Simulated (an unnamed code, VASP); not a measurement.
# InS in two plane-wave programs

Wanted: the spread between two codes on one cell, functional and k mesh. The cell is taken from a series of runs on this material, whose earlier steps may have relaxed, scaled, displaced or heated it; both programs get it as it stands.

Calculated with the unnamed code; plane waves, with VASP 6.6.1 beside it; PBEsol.

## Step 1: The starting structure

The structure is orthorhombic, space group Pnnm (No. 58). The conventional cell has a = 4.369 Å, b = 10.697 Å, c = 3.949 Å, α = 90.00°, β = 90.00°, γ = 90.00°. In has 3 S at 2.52 to 2.57 Å and 1 In at 2.77 Å nearest. Nearest to S lie 3 In at 2.52 to 2.57 Å. Farther neighbours and most contacts between anions are not listed.

Structure file:

```
In S
1.0
     4.36855    0.00000    0.00000
     0.00000   10.69723    0.00000
     0.00000    0.00000    3.94941
In S
4 4
Direct
  0.38034 0.61998 0.50000
  0.61966 0.38002 0.50000
  0.88034 0.88002 0.00000
  0.11966 0.11998 0.00000
  0.51011 0.84930 0.50000
  0.48989 0.15070 0.50000
  0.01011 0.65070 0.00000
  0.98989 0.34930 0.00000
```

## Step 2: VASP: dielectric response, PBEsol

The response to a field tests empty states and converges slowly with the mesh.

Lines of VASP's logs that name or quote its potential files are left out.

File INCAR:

```
SYSTEM = InS
PREC = Accurate
ENCUT = 400
EDIFF = 1E-08
NELM = 120
ISMEAR = 0
SIGMA = 0.01
LREAL = .FALSE.
ALGO = Normal
GGA = PS
NBANDS = 47
LORBIT = 11
LWAVE = .FALSE.
LCHARG = .FALSE.
ISIF = 2
LEPSILON = .TRUE.
LASPH = .TRUE.
GGA_COMPAT = .FALSE.
EFERMI = MIDGAP
KPAR = 2
```

File POSCAR:

```
InS
1.0
    4.3685539722      0.0000000000      0.0000000000
    0.0000000000     10.6972346391      0.0000000000
    0.0000000000      0.0000000000      3.9494114045
In S
4 4
Direct
    0.3803402496      0.6199758549      0.5000000000
    0.6196597504      0.3800241451      0.5000000000
    0.8803402496      0.8800241451      0.0000000000
    0.1196597504      0.1199758549      0.0000000000
    0.5101082086      0.8493009135      0.5000000000
    0.4898917914      0.1506990865      0.5000000000
    0.0101082086      0.6506990865      0.0000000000
    0.9898917914      0.3493009135      0.0000000000
```

File KPOINTS:

```
Automatic mesh
0
Gamma
5 2 6
0 0 0
```

Potentials, in the order of the species: In_d and S (PBE family, release 64).

Run with:

```console
mpirun -np 2 vasp_std
```

Numbers of over 12 decimals in the logs are rounded to 6 here.

The program printed:

```text
[banner, memory and clock lines left out]
running    2 mpi-ranks, on    1 nodes
 distrk:  each k-point on    1 cores,    2 groups
 distr:  one band on    1 cores,    1 groups

 POSCAR found type information on POSCAR InS
 POSCAR found :  2 types and       8 ions
|                                                                             |
|               ----> ADVICE to this user running VASP <----                  |
|                                                                             |
|     You enforced a specific xc type in the INCAR file but a different       |
|     [... a line on the potential file left out ...]
|     I HOPE YOU KNOW WHAT YOU ARE DOING!                                     |
|                                                                             |

 LDA part: xc-table for (Slater+PW92), standard interpolation
 POSCAR, INCAR and KPOINTS ok, starting setup
 FFT: planning ... GRIDC
 FFT: planning ... GRID_SOFT
 FFT: planning ... GRID
 WAVECAR not read
 entering main loop
       N       E                     dE             d eps       ncg     rms          rms(c)
DAV:   1     0.752577482221E+03    0.75258E+03   -0.29852E+04  2263   0.165E+03
DAV:   2     0.851022961168E+02   -0.66748E+03   -0.64797E+03  2270   0.456E+02
DAV:   3    -0.273678173241E+02   -0.11247E+03   -0.10897E+03  2778   0.196E+02
DAV:   4    -0.348364143758E+02   -0.74686E+01   -0.74249E+01  2824   0.500E+01
DAV:   5    -0.350995829343E+02   -0.26317E+00   -0.26300E+00  3075   0.918E+00    0.137E+01
DAV:   6    -0.337267515551E+02    0.13728E+01   -0.27809E+00  3002   0.219E+01    0.873E+00
DAV:   7    -0.337060230774E+02    0.20728E-01   -0.14377E+00  3384   0.786E+00    0.198E+00
DAV:   8    -0.336814401338E+02    0.24583E-01   -0.25873E-01  3308   0.487E+00    0.182E+00
DAV:   9    -0.336821806522E+02   -0.74052E-03   -0.25631E-02  2880   0.772E-01    0.722E-01
DAV:  10    -0.336814804039E+02    0.70025E-03   -0.54533E-03  3242   0.768E-01    0.437E-01
DAV:  11    -0.336814919100E+02   -0.11506E-04   -0.17420E-03  3280   0.400E-01    0.106E-01
DAV:  12    -0.336814810994E+02    0.10811E-04   -0.16508E-04  3449   0.119E-01    0.692E-02
DAV:  13    -0.336814825343E+02   -0.14348E-05   -0.15822E-05  3304   0.223E-02    0.505E-02
DAV:  14    -0.336814804110E+02    0.21233E-05   -0.16327E-05  3161   0.432E-02    0.152E-02
DAV:  15    -0.336814802741E+02    0.13690E-06   -0.24977E-06  3344   0.107E-02    0.104E-02
DAV:  16    -0.336814804110E+02   -0.13691E-06   -0.20507E-07  3104   0.210E-03    0.677E-03
DAV:  17    -0.336814805289E+02   -0.11789E-06   -0.18227E-08  1736   0.167E-03    0.267E-03
DAV:  18    -0.336814805805E+02   -0.51581E-07   -0.12628E-08  1625   0.111E-03    0.133E-03
DAV:  19    -0.336814806091E+02   -0.28599E-07   -0.10941E-08  1555   0.637E-04    0.730E-04
DAV:  20    -0.336814806092E+02   -0.15370E-09   -0.35788E-09  1527   0.476E-04
   1 F= -.33681481E+02 E0= -.33681481E+02  d E =0.000000E+00
 Linear response reoptimize wavefunctions to high precision
DAV:   1    -0.336814806166E+02   -0.73696E-08   -0.37722E-09  1551   0.277E-04
DAV:   2    -0.336814806167E+02   -0.16462E-09   -0.91696E-10  1499   0.240E-04
DAV:   3    -0.336814806168E+02   -0.34561E-10   -0.29468E-10  1485   0.992E-05
 Linear response G [H, r] |phi>, progress :
  Direction:   1
       N       E                     dE             d eps       ncg     rms
RMM:   1    -0.206494771214E+03   -0.20649E+03    0.11427E+03  3132   0.174E+02
RMM:   2    -0.249376556431E+03   -0.42882E+02   -0.14974E+02  4087   0.494E+01
RMM:   3    -0.251912707731E+03   -0.25362E+01   -0.17208E+01  3949   0.184E+01
RMM:   4    -0.252041292491E+03   -0.12858E+00   -0.25213E+00  4120   0.696E+00
RMM:   5    -0.252073045698E+03   -0.31753E-01   -0.46442E-01  4159   0.277E+00
RMM:   6    -0.252077207667E+03   -0.41620E-02   -0.74303E-02  4320   0.105E+00
RMM:   7    -0.252079011890E+03   -0.18042E-02   -0.14671E-02  4496   0.423E-01
RMM:   8    -0.252079412800E+03   -0.40091E-03   -0.43365E-03  4637   0.181E-01
RMM:   9    -0.252079391871E+03    0.20930E-04   -0.67765E-04  4576   0.798E-02
RMM:  10    -0.252079447007E+03   -0.55136E-04   -0.84836E-04  4689   0.362E-02
RMM:  11    -0.252079434086E+03    0.12921E-04   -0.48162E-04  4670   0.176E-02
RMM:  12    -0.252079441394E+03   -0.73083E-05   -0.61214E-04  4310   0.901E-03
RMM:  13    -0.252079440439E+03    0.95466E-06   -0.52886E-04  3993   0.557E-03
RMM:  14    -0.252079445070E+03   -0.46310E-05   -0.45970E-04  3925   0.406E-03
RMM:  15    -0.252079451159E+03   -0.60890E-05   -0.51299E-04  3842   0.334E-03
RMM:  16    -0.252079454185E+03   -0.30254E-05   -0.59149E-04  3859   0.302E-03
RMM:  17    -0.252079450942E+03    0.32430E-05   -0.50737E-04  3865   0.290E-03
RMM:  18    -0.252079450824E+03    0.11806E-06   -0.55841E-04  3776   0.280E-03
[...]
RMM:  13    -0.643653566376E+01    0.47730E-08   -0.44389E-07  2491   0.207E-04
RMM:  14    -0.643653567046E+01   -0.67054E-08   -0.19691E-07  2354   0.140E-04
RMM:  15    -0.643653566737E+01    0.30939E-08    0.13431E-06  2273   0.114E-04
RMM:  16    -0.643653566702E+01    0.34399E-09   -0.47688E-07  2243   0.972E-05
RMM:  17    -0.643653566797E+01   -0.94746E-09    0.16756E-06  2183   0.886E-05
RMM:  18    -0.643653566756E+01    0.41179E-09    0.11554E-08  2126   0.833E-05
[...]
RMM:   7    -0.465178789206E+01   -0.65125E-02    0.39389E-04  4225   0.117E-01    0.395E-02
RMM:   8    -0.465437326841E+01   -0.25854E-02    0.40866E-04  3716   0.525E-02    0.153E-02
RMM:   9    -0.465447618986E+01   -0.10292E-03    0.90512E-04  4351   0.234E-02    0.128E-02
RMM:  10    -0.465468124970E+01   -0.20506E-03   -0.68806E-04  4192   0.820E-03    0.163E-02
RMM:  11    -0.465475555162E+01   -0.74302E-04    0.33102E-04  4301   0.440E-03    0.190E-02
RMM:  12    -0.465468619977E+01    0.69352E-04    0.45958E-05  4264   0.182E-03    0.250E-02
RMM:  13    -0.465469622941E+01   -0.10030E-04    0.87391E-05  3942   0.193E-03    0.365E-02
RMM:  14    -0.465471511998E+01   -0.18891E-04    0.67638E-06  4034   0.148E-03    0.422E-02
[...]
RMM:  18    -0.465463418701E+01    0.15055E-04    0.51725E-07  4407   0.105E-03    0.471E-04
RMM:  19    -0.465463329295E+01    0.89406E-06   -0.24365E-05  4156   0.365E-04    0.801E-04
RMM:  20    -0.465463151723E+01    0.17757E-05   -0.48961E-06  3244   0.192E-04    0.618E-04
RMM:  21    -0.465463293523E+01   -0.14180E-05   -0.21574E-07  3523   0.116E-04    0.223E-04
RMM:  22    -0.465463203809E+01    0.89713E-06    0.98915E-06  2696   0.865E-05    0.818E-05
RMM:  23    -0.465463218576E+01   -0.14767E-06    0.64627E-06  1742   0.598E-05    0.209E-05
RMM:  24    -0.465463179259E+01    0.39318E-06    0.59675E-06  2115   0.700E-05    0.453E-05
RMM:  25    -0.465463068188E+01    0.11107E-05    0.18106E-05  1520   0.544E-05    0.986E-06
 change of polarisation eV/A/(eV/A) component  1 :     8.786     0.000     1.639
 dielectric tensor                  component  1 :     9.614     0.000     1.607
 Linear response to external field, progress :
  Direction:   2
       N       E                     dE             d eps       ncg     rms          rms(c)
RMM:   1    -0.515681101245E+01   -0.51568E+01   -0.26319E+01  3275   0.836E+00
RMM:   2    -0.641996425507E+01   -0.12632E+01   -0.40661E-01  4079   0.224E+00    0.458E+00
RMM:   3    -0.617788352020E+01    0.24208E+00   -0.32029E-01  3935   0.262E+00    0.268E+00
RMM:   4    -0.631084419889E+01   -0.13296E+00   -0.28683E-01  4223   0.238E+00    0.995E-01
RMM:   5    -0.635938181701E+01   -0.48538E-01   -0.20307E-02  4130   0.768E-01    0.548E-01
RMM:   6    -0.640219786763E+01   -0.42816E-01   -0.20294E-03  4245   0.360E-01    0.885E-02
RMM:   7    -0.639776190108E+01    0.44360E-02   -0.50220E-04  3894   0.122E-01    0.585E-02
RMM:   8    -0.639838492954E+01   -0.62303E-03   -0.20827E-04  4235   0.609E-02    0.262E-02
RMM:   9    -0.639871833942E+01   -0.33341E-03   -0.53347E-05  4338   0.299E-02    0.283E-02
RMM:  10    -0.639869725860E+01    0.21081E-04    0.35065E-05  4331   0.102E-02    0.360E-02
RMM:  11    -0.639893974081E+01   -0.24248E-03   -0.35670E-05  3778   0.885E-03    0.464E-02
RMM:  12    -0.639926130039E+01   -0.32156E-03    0.10594E-05  4362   0.159E-02    0.574E-02
RMM:  13    -0.639905106817E+01    0.21023E-03   -0.53568E-05  4188   0.393E-03    0.689E-02
RMM:  14    -0.639900831456E+01    0.42754E-04    0.93109E-06  3678   0.421E-03    0.432E-02
RMM:  15    -0.639899291343E+01    0.15401E-04    0.30794E-06  4348   0.595E-03    0.610E-03
RMM:  16    -0.639898599577E+01    0.69177E-05    0.17075E-06  4103   0.128E-03    0.434E-03
RMM:  17    -0.639899688170E+01   -0.10886E-04   -0.28679E-07  4261   0.537E-04    0.463E-03
RMM:  18    -0.639899463374E+01    0.22480E-05   -0.12430E-06  4171   0.350E-04    0.237E-04
RMM:  19    -0.639899553320E+01   -0.89945E-06   -0.12076E-06  4401   0.200E-04    0.446E-05
RMM:  20    -0.639899577616E+01   -0.24296E-06   -0.59841E-07  3105   0.868E-05    0.176E-04
RMM:  21    -0.639899571942E+01    0.56741E-07   -0.11825E-06  1985   0.629E-05    0.362E-05
RMM:  22    -0.639899578005E+01   -0.60632E-07    0.32868E-08  1754   0.590E-05    0.633E-05
RMM:  23    -0.639899567322E+01    0.10683E-06   -0.39004E-07  1654   0.569E-05    0.103E-05
RMM:  24    -0.639899571206E+01   -0.38832E-07    0.15018E-07  1624   0.563E-05    0.260E-06
 change of polarisation eV/A/(eV/A) component  2 :     0.000    12.180     0.000
 dielectric tensor                  component  2 :     0.000    12.942     0.000
 Linear response to external field, progress :
  Direction:   3
       N       E                     dE             d eps       ncg     rms          rms(c)
RMM:   1    -0.381693278335E+01   -0.38169E+01   -0.16096E+01  3107   0.779E+00
RMM:   2    -0.460883905774E+01   -0.79191E+00   -0.27279E-01  4083   0.217E+00    0.364E+00
RMM:   3    -0.442444096859E+01    0.18440E+00   -0.27904E-01  3933   0.171E+00    0.201E+00
RMM:   4    -0.454375761587E+01   -0.11932E+00   -0.30610E-01  4123   0.181E+00    0.498E-01
RMM:   5    -0.457869453125E+01   -0.34937E-01   -0.22520E-02  3840   0.653E-01    0.172E-01
RMM:   6    -0.460017103629E+01   -0.21477E-01   -0.30679E-03  3949   0.298E-01    0.824E-02
RMM:   7    -0.460430452634E+01   -0.41335E-02   -0.11076E-03  4356   0.131E-01    0.270E-02
RMM:   8    -0.460360869132E+01    0.69584E-03   -0.29272E-04  4187   0.651E-02    0.211E-02
RMM:   9    -0.460360141204E+01    0.72793E-05   -0.65639E-05  4168   0.267E-02    0.568E-03
RMM:  10    -0.460325041123E+01    0.35100E-03   -0.29972E-05  4668   0.106E-02    0.676E-03
RMM:  11    -0.460325183807E+01   -0.14268E-05    0.14536E-05  4418   0.335E-03    0.105E-02
RMM:  12    -0.460322707558E+01    0.24762E-04   -0.66354E-06  4332   0.122E-03    0.969E-03
RMM:  13    -0.460318943817E+01    0.37637E-04    0.23959E-06  4401   0.146E-03    0.392E-03
RMM:  14    -0.460319176500E+01   -0.23268E-05    0.16860E-06  4258   0.554E-04    0.344E-03
RMM:  15    -0.460318662679E+01    0.51382E-05    0.18180E-07  4404   0.295E-04    0.236E-03
RMM:  16    -0.460318888568E+01   -0.22589E-05   -0.46025E-07  3905   0.185E-04    0.115E-03
RMM:  17    -0.460318497991E+01    0.39058E-05    0.83057E-07  4106   0.146E-04    0.719E-04
RMM:  18    -0.460318094160E+01    0.40383E-05    0.12408E-06  4431   0.153E-04    0.844E-05
RMM:  19    -0.460318001522E+01    0.92638E-06    0.12589E-06  2450   0.700E-05    0.364E-05
RMM:  20    -0.460317971522E+01    0.30000E-06    0.55024E-07  1770   0.578E-05    0.272E-05
RMM:  21    -0.460317952620E+01    0.18902E-06    0.46748E-07  1608   0.552E-05    0.286E-06
 change of polarisation eV/A/(eV/A) component  3 :     1.666     0.000     8.654
 dielectric tensor                  component  3 :     1.633     0.000     9.485
 Born effective charges drift removed
```

Hardware: 2 MPI ranks of Intel Xeon Platinum 8488C (Sapphire Rapids), shared host.

OUTCAR, selected parts (step 2):

```text
ion  position               nearest neighbor table
   1  0.380  0.620  0.500-   5 2.52   7 2.57   7 2.57   2 2.77   7 3.40   7 3.40
   2  0.620  0.380  0.500-   6 2.52   8 2.57   8 2.57   1 2.77   8 3.40   8 3.40
   3  0.880  0.880  0.000-   7 2.52   5 2.57   5 2.57   4 2.77   5 3.40   5 3.40
   4  0.120  0.120  0.000-   8 2.52   6 2.57   6 2.57   3 2.77   6 3.40   6 3.40
   5  0.510  0.849  0.500-   1 2.52   3 2.57   3 2.57   3 3.40   3 3.40
   6  0.490  0.151  0.500-   2 2.52   4 2.57   4 2.57   4 3.40   4 3.40
   7  0.010  0.651  0.000-   3 2.52   1 2.57   1 2.57   1 3.40   1 3.40
   8  0.990  0.349  0.000-   4 2.52   2 2.57   2 2.57   2 3.40   2 3.40

  LATTYP: Found a simple orthorhombic cell.
 ALAT       =     3.9494114045
 B/A-ratio  =     1.1061278567
 C/A-ratio  =     2.7085642754

 Subroutine GETGRP returns: Found  8 space group operations
 (whereof  4 operations were pure point group operations)

The static configuration has the point symmetry C_2h.
 The point group associated with its full space group is D_2h.

 Found     24 irreducible k-points:

   k-points           NKPTS =     24   k-points in BZ     NKDIM =     24   number of bands    NBANDS=     47

   dimension x,y,z NGX =    28 NGY =   70 NGZ =   28
   dimension x,y,z NGXF=    56 NGYF=  140 NGZF=   56

   ENCUT  =  400.0 eV  29.40 Ry    5.42 a.u.   7.12 17.44  6.44*2*pi/ulx,y,z

   NELECT =      76.0000    total number of electrons

 k-points in reciprocal lattice and weights: Automatic mesh
   0.00000000  0.00000000  0.00000000       0.017
   0.20000000  0.00000000  0.00000000       0.033
   0.40000000  0.00000000  0.00000000       0.033
   0.00000000  0.50000000  0.00000000       0.017
   0.20000000  0.50000000  0.00000000       0.033
   0.40000000  0.50000000  0.00000000       0.033
   0.00000000  0.00000000  0.16666667       0.033
   0.20000000  0.00000000  0.16666667       0.067
   0.40000000  0.00000000  0.16666667       0.067
[...]
0.20000000  0.50000000  0.50000000       0.033
   0.40000000  0.50000000  0.50000000       0.033

 average (electrostatic) potential at core
       1 -94.9184       2 -94.9184       3 -94.9184       4 -94.9184       5 -85.4336
       6 -85.4336       7 -85.4336       8 -85.4336

  Total        0.0194872     -0.0629540      0.0099380     -0.0000000      0.0000000      0.0000000
  in kB        0.1691685     -0.5465029      0.0862717     -0.0000000      0.0000000      0.0000000
  external PRESSURE =      -0.0970209 kB  Pullay stress =       0.0000000 kB

  energy-cutoff  :      400.00
  volume of cell :      184.56
      direct lattice vectors                 reciprocal lattice vectors
     4.368553972  0.000000000  0.000000000     0.228908698  0.000000000  0.000000000
     0.000000000 10.697234639  0.000000000     0.000000000  0.093482104  0.000000000
     0.000000000  0.000000000  3.949411405     0.000000000  0.000000000  0.253202287

 POSITION                                       TOTAL-FORCE (eV/Angst)
 -----------------------------------------------------------------------------------
      1.66154      6.63203      1.97471         0.006966      0.009277     -0.000000
      2.70702      4.06521      1.97471        -0.006966     -0.009277      0.000000
      3.84581      9.41382      0.00000         0.006966     -0.009277     -0.000000
      0.52274      1.28341      0.00000        -0.006966      0.009277      0.000000
      2.22844      9.08517      1.97471        -0.009157     -0.005173      0.000000
      2.14012      1.61206      1.97471         0.009157      0.005173      0.000000
      0.04416      6.96068      0.00000        -0.009157      0.005173      0.000000
      4.32440      3.73655      0.00000         0.009157     -0.005173      0.000000
 -----------------------------------------------------------------------------------
    total drift:                                0.000000      0.000000     -0.000000

 MACROSCOPIC STATIC DIELECTRIC TENSOR (including local field effects in DFT)
 ------------------------------------------------------
           9.613762     0.000000     0.000000
          -0.000000    12.941736     0.000000
           0.000000     0.000000     9.485246
 ------------------------------------------------------

 PIEZOELECTRIC TENSOR (including local field effects)  for field in x, y, z        (C/m^2)
          XX          YY          ZZ          XY          YZ          ZX
  --------------------------------------------------------------------------------
  x     0.00000     0.00000     0.00000     0.00000     0.00000     0.00000
  y     0.00000     0.00000     0.00000     0.00000     0.00000     0.00000
  z     0.00000     0.00000     0.00000     0.00000     0.00000     0.00000

 BORN EFFECTIVE CHARGES (including local field effects) (in |e|, cummulative output)
 ---------------------------------------------------------------------------------
 ion    1
    1     2.57350     0.46407     0.00000
    2    -0.32566     2.80743     0.00000
    3     0.00000     0.00000     3.00737
 ion    2
    1     2.57350     0.46407     0.00000
    2    -0.32566     2.80743     0.00000
    3     0.00000     0.00000     3.00737
 ion    3
    1     2.57350    -0.46407     0.00000
    2     0.32566     2.80743     0.00000
    3     0.00000     0.00000     3.00737
 ion    4
    1     2.57350    -0.46407     0.00000
    2     0.32566     2.80743     0.00000
    3     0.00000     0.00000     3.00737
 ion    5
    1    -2.57350    -0.59884     0.00000
    2    -0.41221    -2.80743     0.00000
    3     0.00000     0.00000    -3.00737
 ion    6
    1    -2.57350    -0.59884     0.00000
    2    -0.41221    -2.80743     0.00000
    3     0.00000     0.00000    -3.00737
 ion    7
    1    -2.57350     0.59884     0.00000
    2     0.41221    -2.80743     0.00000
    3     0.00000     0.00000    -3.00737
 ion    8
    1    -2.57350     0.59884     0.00000
    2     0.41221    -2.80743     0.00000
    3     0.00000     0.00000    -3.00737
```

The dielectric response converges more slowly with the mesh than energies do, so tensor and charges may still move on a finer one.

(Part 1 of 2 ends here.)

[Lines on the potential files, build, host, timing and source positions are cut from VASP's logs without a mark.]

[Logs are printed without paths, hosts, clocks, repeated set-up lines and the standing remarks that a program may print on its own settings, such as how far it seeks lower states.]

[Hosts, paths, dates, database ids (printed as entryN), source tags and the programs' standing remarks are cut or masked in the printed files.]

[VASP runs that did not converge can be left out without a line of their own.]
